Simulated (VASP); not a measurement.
# Settings for CdS: infrared activities and static dielectric tensor

CdS, F-43m (no. 216), 2 atoms in the cell. PBEsol, infrared activities and static dielectric tensor; PAW potentials Cd, S (PBE set). VASP 6.6.1.

Wanted: optical frequencies within 3 cm⁻¹; high-frequency dielectric tensor within 1 %; static dielectric tensor within 3 %; Born charges within 0.03 e.

Geometry: relaxed with this functional.

POSCAR:
```
CdS
1.0
    0.0000000000      2.9183265430      2.9183265430
    2.9183265430      0.0000000000      2.9183265430
    2.9183265430      2.9183265430      0.0000000000
Cd S
1 1
Direct
    0.0000000000      0.0000000000      0.0000000000
    0.7500000000      0.7500000000      0.7500000000
```

The series start from k mesh: 7x7x7; Plane-wave cutoff (eV): 360; SCF threshold (eV): 1e-8; Precision mode: Accurate; Method: perturbation theory (IBRION 8, LEPSILON); Projectors in real space: False. Each series keeps the choices made before it, and each single choice may use up half of a tolerance.

## k mesh

| k mesh | Optical frequencies, largest deviation (cm⁻¹) | High-frequency dielectric tensor, largest deviation against the largest value | Static dielectric tensor, largest deviation against the largest value | Born charges, largest deviation (e) | Time (s) |
|---|---|---|---|---|---|
| 4x4x4 | 0.2 | 117 % | 97 % | 0.590 | 41 |
| 5x5x5 | 0.2 | 54 % | 43 % | 0.247 | 47 |
| 6x6x6 | 0.1 | 28 % | 22 % | 0.114 | 59 |
| 7x7x7 | 0.1 | 15 % | 12 % | 0.057 | 85 |
| 9x9x9 | 0.0 | 5.1 % | 3.8 % | 0.016 | 111 |
| 11x11x11 | 0.0 | 1.7 % | 1.2 % | 0.005 | 183 |
| 14x14x14 (reference) | 0.0 | 0 % | 0 % | 0.000 | 324 |

## Plane-wave cutoff (eV)

| Plane-wave cutoff (eV) | Optical frequencies, largest deviation (cm⁻¹) | High-frequency dielectric tensor, largest deviation against the largest value | Static dielectric tensor, largest deviation against the largest value | Born charges, largest deviation (e) | Time (s) |
|---|---|---|---|---|---|
| 220 | 3.5 | 0.23 % | 2.8 % | 0.039 | 135 |
| 280 | 0.3 | 0.18 % | 0.24 % | 0.000 | 123 |
| 320 | 0.1 | 0.2 % | 0.13 % | 0.001 | 150 |
| 360 | 0.3 | 0.15 % | 0.38 % | 0.003 | 324 |
| 410 | 0.2 | 0.064 % | 0.28 % | 0.002 | 344 |
| 500 (reference) | 0.0 | 0 % | 0 % | 0.000 | 502 |

## SCF threshold (eV)

| SCF threshold (eV) | Optical frequencies, largest deviation (cm⁻¹) | High-frequency dielectric tensor, largest deviation against the largest value | Static dielectric tensor, largest deviation against the largest value | Born charges, largest deviation (e) | Time (s) |
|---|---|---|---|---|---|
| 1e-5 | 0.1 | 0.004 % | 0.059 % | 0.001 | 94 |
| 1e-6 | 0.1 | 0.0017 % | 0.027 % | 0.000 | 127 |
| 1e-7 | 0.0 | 0.00059 % | 0.007 % | 0.000 | 169 |
| 1e-8 (reference) | 0.0 | 0 % | 0 % | 0.000 | 123 |

## Precision mode

| Precision mode | Optical frequencies, largest deviation (cm⁻¹) | High-frequency dielectric tensor, largest deviation against the largest value | Static dielectric tensor, largest deviation against the largest value | Born charges, largest deviation (e) | SCF iterations | Time (s) |
|---|---|---|---|---|---|---|
| Accurate | 0.0 | 0 % | 0 % | 0.000 | 83 | 94 |
| Normal | 0.1 | 0.0016 % | 0.12 % | 0.000 | 83 | 91 |
| Single | 4.0 | 0.0048 % | 0.19 % | 0.000 | 84 | 114 |

## Method

| Method | Optical frequencies, largest deviation (cm⁻¹) | High-frequency dielectric tensor, largest deviation against the largest value | Static dielectric tensor, largest deviation against the largest value | Born charges, largest deviation (e) | SCF iterations | Time (s) |
|---|---|---|---|---|---|---|
| perturbation theory (IBRION 8, LEPSILON) | 0.0 | 0 % | 0 % | 0.000 | 83 | 94 |
| IBRION 6 with LEPSILON | 0.4 | 0 % | 0.13 % | 0.000 | 77 | 104 |
| IBRION 8, LEPSILON, LPEAD | 5.3 | 0.88 % | 1.5 % | 0.002 | 67 | 120 |

## Projectors in real space

| Projectors in real space | Optical frequencies, largest deviation (cm⁻¹) | High-frequency dielectric tensor, largest deviation against the largest value | Static dielectric tensor, largest deviation against the largest value | Born charges, largest deviation (e) | SCF iterations | Time (s) |
|---|---|---|---|---|---|---|
| False | 0.0 | 0 % | 0 % | 0.000 | 83 | 94 |
| Auto | 1.4 | 0.0098 % | 0.58 % | 0.000 | 83 | 208 |

## Question

The rows run from the loosest to the tightest. For each series: choose the loosest value from which every tighter one stays within half of the tolerance; for a choice without an order, such as the algorithm, keep the first row unless others stay within half of the tolerance and are at least 30 % faster, and then take the fastest.

## Answer

- k mesh: 14x14x14, the tightest run, since the next looser one already misses (convergence isn't shown beyond it)
- Plane-wave cutoff (eV): 280
- SCF threshold (eV): 1e-5
- Precision mode: Accurate
- Method: perturbation theory (IBRION 8, LEPSILON)
- Projectors in real space: False

## All choices together

| Input | Optical frequencies, largest deviation (cm⁻¹) | High-frequency dielectric tensor, largest deviation against the largest value | Static dielectric tensor, largest deviation against the largest value | Born charges, largest deviation (e) | Time (s) |
|---|---|---|---|---|---|
| program defaults, KSPACING-like mesh of 0.5 per A (naive) | 0.6 | 118 % | 98 % | 0.587 | 7.9 |
| chosen settings | 0.2 | 0.18 % | 0.29 % | 0.001 | 94 |
| reference settings throughout | 0.0 | 0 % | 0 % | 0.000 | 502 |

The chosen settings stay within the tolerance of the reference run, but the reference itself isn't shown to be converged in: k mesh.

Values of the reference run: Optical frequencies: 233.390, 233.390, 233.390 cm⁻¹; High-frequency dielectric tensor: 6.461, 0.000, 0.000, 0.000, 6.461, 0.000, 0.000, 0.000, 6.461; Static dielectric tensor: 9.934, 0.000, 0.000, 0.000, 9.934, 0.000, 0.000, 0.000, 9.934.

## The input

INCAR:
```
SYSTEM = CdS
PREC = Accurate ; ENCUT = 280
EDIFF = 1E-5 ; ISMEAR = 0
SIGMA = 0.02 ; LREAL = .FALSE.
LASPH = .TRUE. ; ALGO = Normal
NELM = 120 ; LWAVE = .FALSE.
LCHARG = .FALSE. ; GGA = PS
IBRION = 8 ; NSW = 1
LEPSILON = .TRUE. ; KPAR = 2
```

KPOINTS:
```
Automatic mesh
0
Gamma
  14 14 14
  0 0 0
```

Commands:
```
cat potpaw_PBE.64/Cd/POTCAR potpaw_PBE.64/S/POTCAR > POTCAR
mpirun -np 2 vasp_std > vasp.out
```

The chosen input took VASP 6.6.1 94 s on 2 cores (Intel Xeon 6975P-C (Granite Rapids)), a shared host.

## An input that fails: band parallelism (NCORE) with linear response

VASP's message: VASP internal routines have requested a change of the k-point set. Unfortunately, this is only possible if NPAR=number of nodes. Please remove the tag NPAR from the INCAR file and restart the calculation.

Changed tags against the starting input:
```
- KPAR = 2
+ KPAR = 1
+ NCORE = 2
```
